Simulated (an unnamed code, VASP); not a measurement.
# Cross-check of HfO2 between VASP and the unnamed code, part 2 of 2

One calculation is typed for both programs; each brings its own data sets. How far apart do they land? The cell is taken from a series of runs on this material, whose earlier steps may have relaxed, scaled, displaced or heated it; both programs get it as it stands.

VASP 6.6.1 and the unnamed code.

So far: The starting structure; VASP: single point, r2SCAN.

**3. The unnamed code: single point, r2SCAN**

Level of this step: the unnamed code beside VASP: Kohn-Sham DFT, plane waves, r2SCAN (unnamed code).

The unnamed code runs on its default PAW (the set named soft_2) files.

The same cell, functional and mesh now go to the unnamed code, which takes its cutoff from its data sets.

Input file input.yaml:

```yaml
crystal:
  lattice:
    - [5.21946336, 0.0, 0.0]
    - [0.0, 5.00476369, 0.0]
    - [0.0, 0.0, 5.03268505]
  atoms:
    - { symbol: Hf, position: [0.966994, 0.73252082, 0.74144035] }
    - { symbol: Hf, position: [0.533006, 0.73252082, 0.24144035] }
    - { symbol: Hf, position: [0.466994, 0.26747918, 0.74144035] }
    - { symbol: Hf, position: [0.033006, 0.26747918, 0.24144035] }
    - { symbol: O, position: [0.63212745, 0.9286454, 0.87926726] }
    - { symbol: O, position: [0.86787255, 0.9286454, 0.37926726] }
    - { symbol: O, position: [0.23394852, 0.53988305, 0.49229239] }
    - { symbol: O, position: [0.26605148, 0.53988305, 0.99229239] }
    - { symbol: O, position: [0.76605148, 0.46011695, 0.99229239] }
    - { symbol: O, position: [0.73394852, 0.46011695, 0.49229239] }
    - { symbol: O, position: [0.13212745, 0.0713546, 0.87926726] }
    - { symbol: O, position: [0.36787255, 0.0713546, 0.37926726] }
kpoints:
  mp_grid: { grid: [5, 5, 5] }
scf:
  occupations: { method: fixed }
hamiltonian:
  xc: r2scan
  pseudopotentials: { kind: paw }
output:
  optics:
    e_range: [0, 14]
    de: 0.05
    sigma: 0.1
    nscf_kmesh: { grid: [4, 4, 4] }
    bands: { spectra_wanted_up_to: 14 }
```

The run is started by

```
$ dft run input.yaml --threads 4 --pin off --max-ram 8192MiB --backend cpu --events-out ev --progress --plain --runs-dir out
```

Numbers of over 12 decimals in the logs are rounded to 6 here.

The log of the run:

```text
Engine: dft, x86_64-unknown-linux-gnu
Pseudopotentials: kind: paw
Pseudopotential: Hf, paw, valence charge 26, recommended cutoff 500 eV (meta_gga), Hf.paw
Pseudopotential: O, paw, valence charge 6, recommended cutoff 500 eV (meta_gga), O.paw
Functional definition: r2SCAN
  parameter k0 = 0.174
  parameter k1 = 0.065
  parameter a1 = 4.9479
  exchange = r2scan_x(k0 = k0, k1 = k1, a1 = a1)
  correlation = r2scan_c
Crystal: 12 atoms, lattice volume = 131.465 Å³
Basis set: ecut = 500 eV, 3319 PW (Γ), exchange–correlation on 160×160×160 points (64 copies of the dense FFT grid, shifted against one another)
Bands: 92, of which v1, the nominal top of the filled ones, is band 76 counted from 1 (75 counted from 0)
Symmetry: 4 space group operations
Space group: Pca21 (ITA 29), of the structure as read, at distance tolerance 5.1e-5 Å
k-points: 27 of 125 (time reversal used)
Non-local potential: Hf, projectors of the file, l = 0: 3, l = 1: 2, l = 2: 2, l = 3: 3
Non-local potential: O, projectors of the file, l = 0: 2, l = 1: 2, l = 2: 1
PAW form: soft (Blöchl's): semilocal exchange-correlation on the pseudo side does not see the compensation charge
PAW frozen core: Hf, regenerated for the run's functional (the file was generated under x = pbe(κ = 0.804, μ = 0.219515), c = pbe(β = 0.066725))
PAW frozen core: O, regenerated for the run's functional (the file was generated under x = pbe(κ = 0.804, μ = 0.219515), c = pbe(β = 0.066725))
PAW one-centre angular grid: Hf, 974 points (default); XC on 160 Gauss nodes
PAW one-centre angular grid: O, 302 points (default); XC on 160 Gauss nodes
Initial density: superposition of atomic densities (neutral atoms: chi_scale 0, normalization atom), corrected by the library's trained network
Initial wavefunctions: pseudopotential atomic-orbital guess
Functional: x = r2scan, c = r2scan; τ floored in thin density (d = 2e-4 eV/Å³)
SCF iter   1: F=—  HF=-67505.256163 eV  |F-HF|=—  |Δ(HF+E_count)|=         —  Δρ=1.13e-2  dr2=1.41e-1  dr2_τ=8.57e-1  ethr=1.77e-3  ⟨swp⟩=4.5  Hψ=7054  notcnv=0  defer=294
preconditioner: auto → Resta (q_TF=auto, 2.795 Å⁻¹)  ε∞=5.0  [insulator: Δε(μ)=5.197 eV  Ē_g=19.312 eV  n_scr=52 (ndim 8)  ℏωp=38.9 eV  f_vac=0.038  ε∞_Penn≈5.0]
SCF iter   2: F=—  HF=-67505.467614 eV  |F-HF|=—  |Δ(HF+E_count)|=   2.11e-1  Δρ=5.91e-3  dr2=3.53e-2  dr2_τ=5.54e-3  ethr=9.28e-5  ⟨swp⟩=2.0  Hψ=4977  notcnv=0  defer=369
SCF iter   3: F=—  HF=-67505.464192 eV  |F-HF|=—  |Δ(HF+E_count)|=   3.42e-3  Δρ=3.63e-3  dr2=7.60e-3  dr2_τ=1.72e-3  ethr=2.32e-5  ⟨swp⟩=2.0  Hψ=3694  notcnv=0  defer=378
SCF iter   4: F=—  HF=-67505.464179 eV  |F-HF|=—  |Δ(HF+E_count)|=   1.32e-5  Δρ=9.56e-4  dr2=8.76e-4  dr2_τ=1.57e-4  ethr=5.00e-6  ⟨swp⟩=2.0  Hψ=3694  notcnv=0  defer=378
SCF iter   5: F=—  HF=-67505.464216 eV  |F-HF|=—  |Δ(HF+E_count)|=   3.75e-5  Δρ=2.21e-4  dr2=3.42e-5  dr2_τ=7.49e-6  ethr=5.77e-7  ⟨swp⟩=2.0  Hψ=4222  notcnv=0  defer=378
SCF iter   6: F=—  HF=-67505.464240 eV  |F-HF|=—  |Δ(HF+E_count)|=   2.40e-5  Δρ=8.49e-5  dr2=8.05e-6  dr2_τ=1.43e-6  ethr=2.25e-8  ⟨swp⟩=2.0  Hψ=3856  notcnv=0  defer=248
SCF iter   7: F=—  HF=-67505.464233 eV  |F-HF|=—  |Δ(HF+E_count)|=   7.54e-6  Δρ=1.77e-5  dr2=2.85e-7  dr2_τ=4.08e-8  ethr=5.29e-9  ⟨swp⟩=2.0  Hψ=3856  notcnv=0  defer=248
SCF iter   8: F=—  HF=-67505.464233 eV  |F-HF|=—  |Δ(HF+E_count)|=   1.55e-7  Δρ=5.74e-6  dr2=4.04e-8  dr2_τ=3.74e-9  ethr=1.88e-10  ⟨swp⟩=2.0  Hψ=4288  notcnv=0  defer=248
SCF iter   9: F=—  HF=-67505.464233 eV  |F-HF|=—  |Δ(HF+E_count)|=   4.00e-9  Δρ=9.80e-7  dr2=1.07e-9  dr2_τ=1.35e-10  ethr=2.66e-11  ⟨swp⟩=2.0  Hψ=3856  notcnv=0  defer=248
SCF iter  10: F=—  HF=-67505.464233 eV  |F-HF|=—  |Δ(HF+E_count)|=  4.37e-11  Δρ=2.52e-7  dr2=6.83e-11  dr2_τ=9.61e-12  ethr=1.00e-12  ⟨swp⟩=2.0  Hψ=4288  notcnv=0  defer=248
SCF iter  11: F=—  HF=-67505.464233 eV  |F-HF|=—  |Δ(HF+E_count)|=  4.37e-11  Δρ=9.65e-8  dr2=7.63e-12  dr2_τ=2.61e-12  ethr=1.00e-12  ⟨swp⟩=10.8  Hψ=10458  notcnv=0
SCF iter  12: F=-67505.464233 eV  HF=-67505.464233 eV  |F-HF|=2.91e-11  |Δ(HF+E_count)|=  1.46e-11  Δρ=3.44e-8  dr2=1.12e-12  dr2_τ=1.00e-13  ethr=1.00e-12  ⟨swp⟩=3.0  Hψ=5400  notcnv=0
SCF 1 converged in 12 iterations: F = -67505.464233 eV  dr2 = 1.12e-12
  greatest PAW one-centre occupation: 0.999 electrons in one spin orbital (limit 2), on the Hf atom at site 0 (counted from 0), in its partial waves of l = 3
NSCF: frozen V_eff on 27 k-points
output.optics: what the bands over the 125 summed would add to eps1, eps2 and the energy-loss function is held between a lower and an upper bound (10 Lanczos steps). eps1, eps2 and their loss function (loss_summed_bands) are given on every row as the summed bands alone make them. Along an axis, on a row where the two bounds hold the loss function to about 1 % of the greater of itself and 0.5 % of |1/eps|, its cell (loss_completed) is given, with the completed eps1 and eps2 that it is formed of (a cell that is left empty reads nan in the table and null in the record). The two bounds hold it so along every axis on all 281 rows up to 14.000 eV. [rest of the remark cut]
SCF converged after 12 iterations
Free energy (F): -67505.464233 eV
Harris-Foulkes:  -67505.464233 eV  (|F-HF|=2.91e-11)
Internal energy: -67505.464233 eV  (E = F + TS)
E sigma→0 (E₀):  -67505.464233 eV
Fermi energy:    14.847679 eV
--- Per-component energies (eV) ---
  E_band       = 64.153548
  E_kinetic    = 3105.792377
  E_local      = -23365.321817  (includes V_loc(G=0)·N_el)
  E_nonlocal   = -4608.044791
  E_hartree    = 10725.140823
  E_xc         = -1725.775446
  E_vxc        = -2023.649464  (∫ρ·V_xc dr)
  E_paw        = -29088.700263  (= ΣΔE_a)
  E_vpaw       = 5394.420051  (= ΣTr[D̂ρ^β])
  E_aug_tail   = 0.008559  (compensation charges beyond the density's cutoff)
  E_vtau       = 110.666944  (kinetic-family band-sum trace: ∫τ·v_τ [+ j·A + Jᵃ·Aᵃ] dr)
  E_ewald      = -22549.594236
  E_core_change = 1.030560  (= ΣΔE_core)
  E_smearing   = -0.000000  (= −TS)
  E_closure    = -0.000000  (closes the sum)
  Σ components = -67505.464233   (vs F -67505.464233, Δ=0.00e0)
--- Band table (eV; the first three rows and the last of 27) ---
  k-point 0: bands = [... 72 lower, 14.1645, 14.6758, 14.7989, 14.8477, 20.3783, 20.6367, 20.7308, 21.1658, ... 12 higher]
  k-point 1: bands = [... 72 lower, 13.9357, 14.6119, 14.7282, 14.7484, 20.2391, 20.6313, 20.6523, 21.1244, ... 12 higher]
  k-point 2: bands = [... 72 lower, 14.3756, 14.5672, 14.6117, 14.6132, 20.0458, 20.2324, 20.6821, 20.8541, ... 12 higher]
  k-point 26: bands = [... 72 lower, 13.8253, 14.0592, 14.1060, 14.2807, 19.9077, 20.1938, 20.2171, 20.5016, ... 12 higher]
```

It took 2.3 min on 4 threads of Intel Xeon Platinum 8375C at 2.90GHz (Ice Lake), shared host; peak memory 3.4 GiB.

Reading the cycles: dr2 is the Hartree energy of the density residual (eV), the measure of convergence; HF is the Harris–Foulkes estimate of the energy, which meets the free energy F at convergence.

**4. Differences**

Known differences besides the potentials themselves: VASP keeps PBE cores, the unnamed code makes them for the functional; fixed occupations in the unnamed code, narrow Gaussian smearing in VASP; the data sets hold 152 valence electrons in the unnamed code (on its default PAW (the set named soft_2) files) and 88 in VASP; the cutoff is 500 eV in the unnamed code and 580 eV in VASP. Total energies have different zeros and are not compared.

Both answers:

| quantity | unnamed code | VASP | difference |
| --- | --- | --- | --- |
| gap on the k mesh (eV) | 5.018 | 4.973 | +0.045 |

A gap on the mesh is an upper bound, since the band edges may lie between its points; neither run holds spin-orbit coupling, which can move the band edges of a compound of Hf.

**5. Outcome**

```yaml
difference_in_gap_on_the_k_mesh_single_point_r2scan: 0.045 eV
```

What this shows: The difference in gap on the k mesh is 0.045 eV (single point, r2SCAN), within the 0.08 eV picked in this series as the mark of a large difference. The data sets hold unlike numbers of valence electrons (152 in the unnamed code and 88 in VASP), so part of the differences may come from the potentials. How closely two codes agree says nothing of how well the functional describes the real material.

[Lines on the potential files, build, host, timing and source positions are cut from VASP's logs without a mark.]

[Logs are printed without paths, hosts, clocks, repeated set-up lines and the standing remarks that a program may print on its own settings, such as how far it seeks lower states.]

[Hosts, paths, dates, database ids (printed as entryN), source tags and the programs' standing remarks are cut or masked in the printed files.]

[VASP runs that did not converge can be left out without a line of their own.]
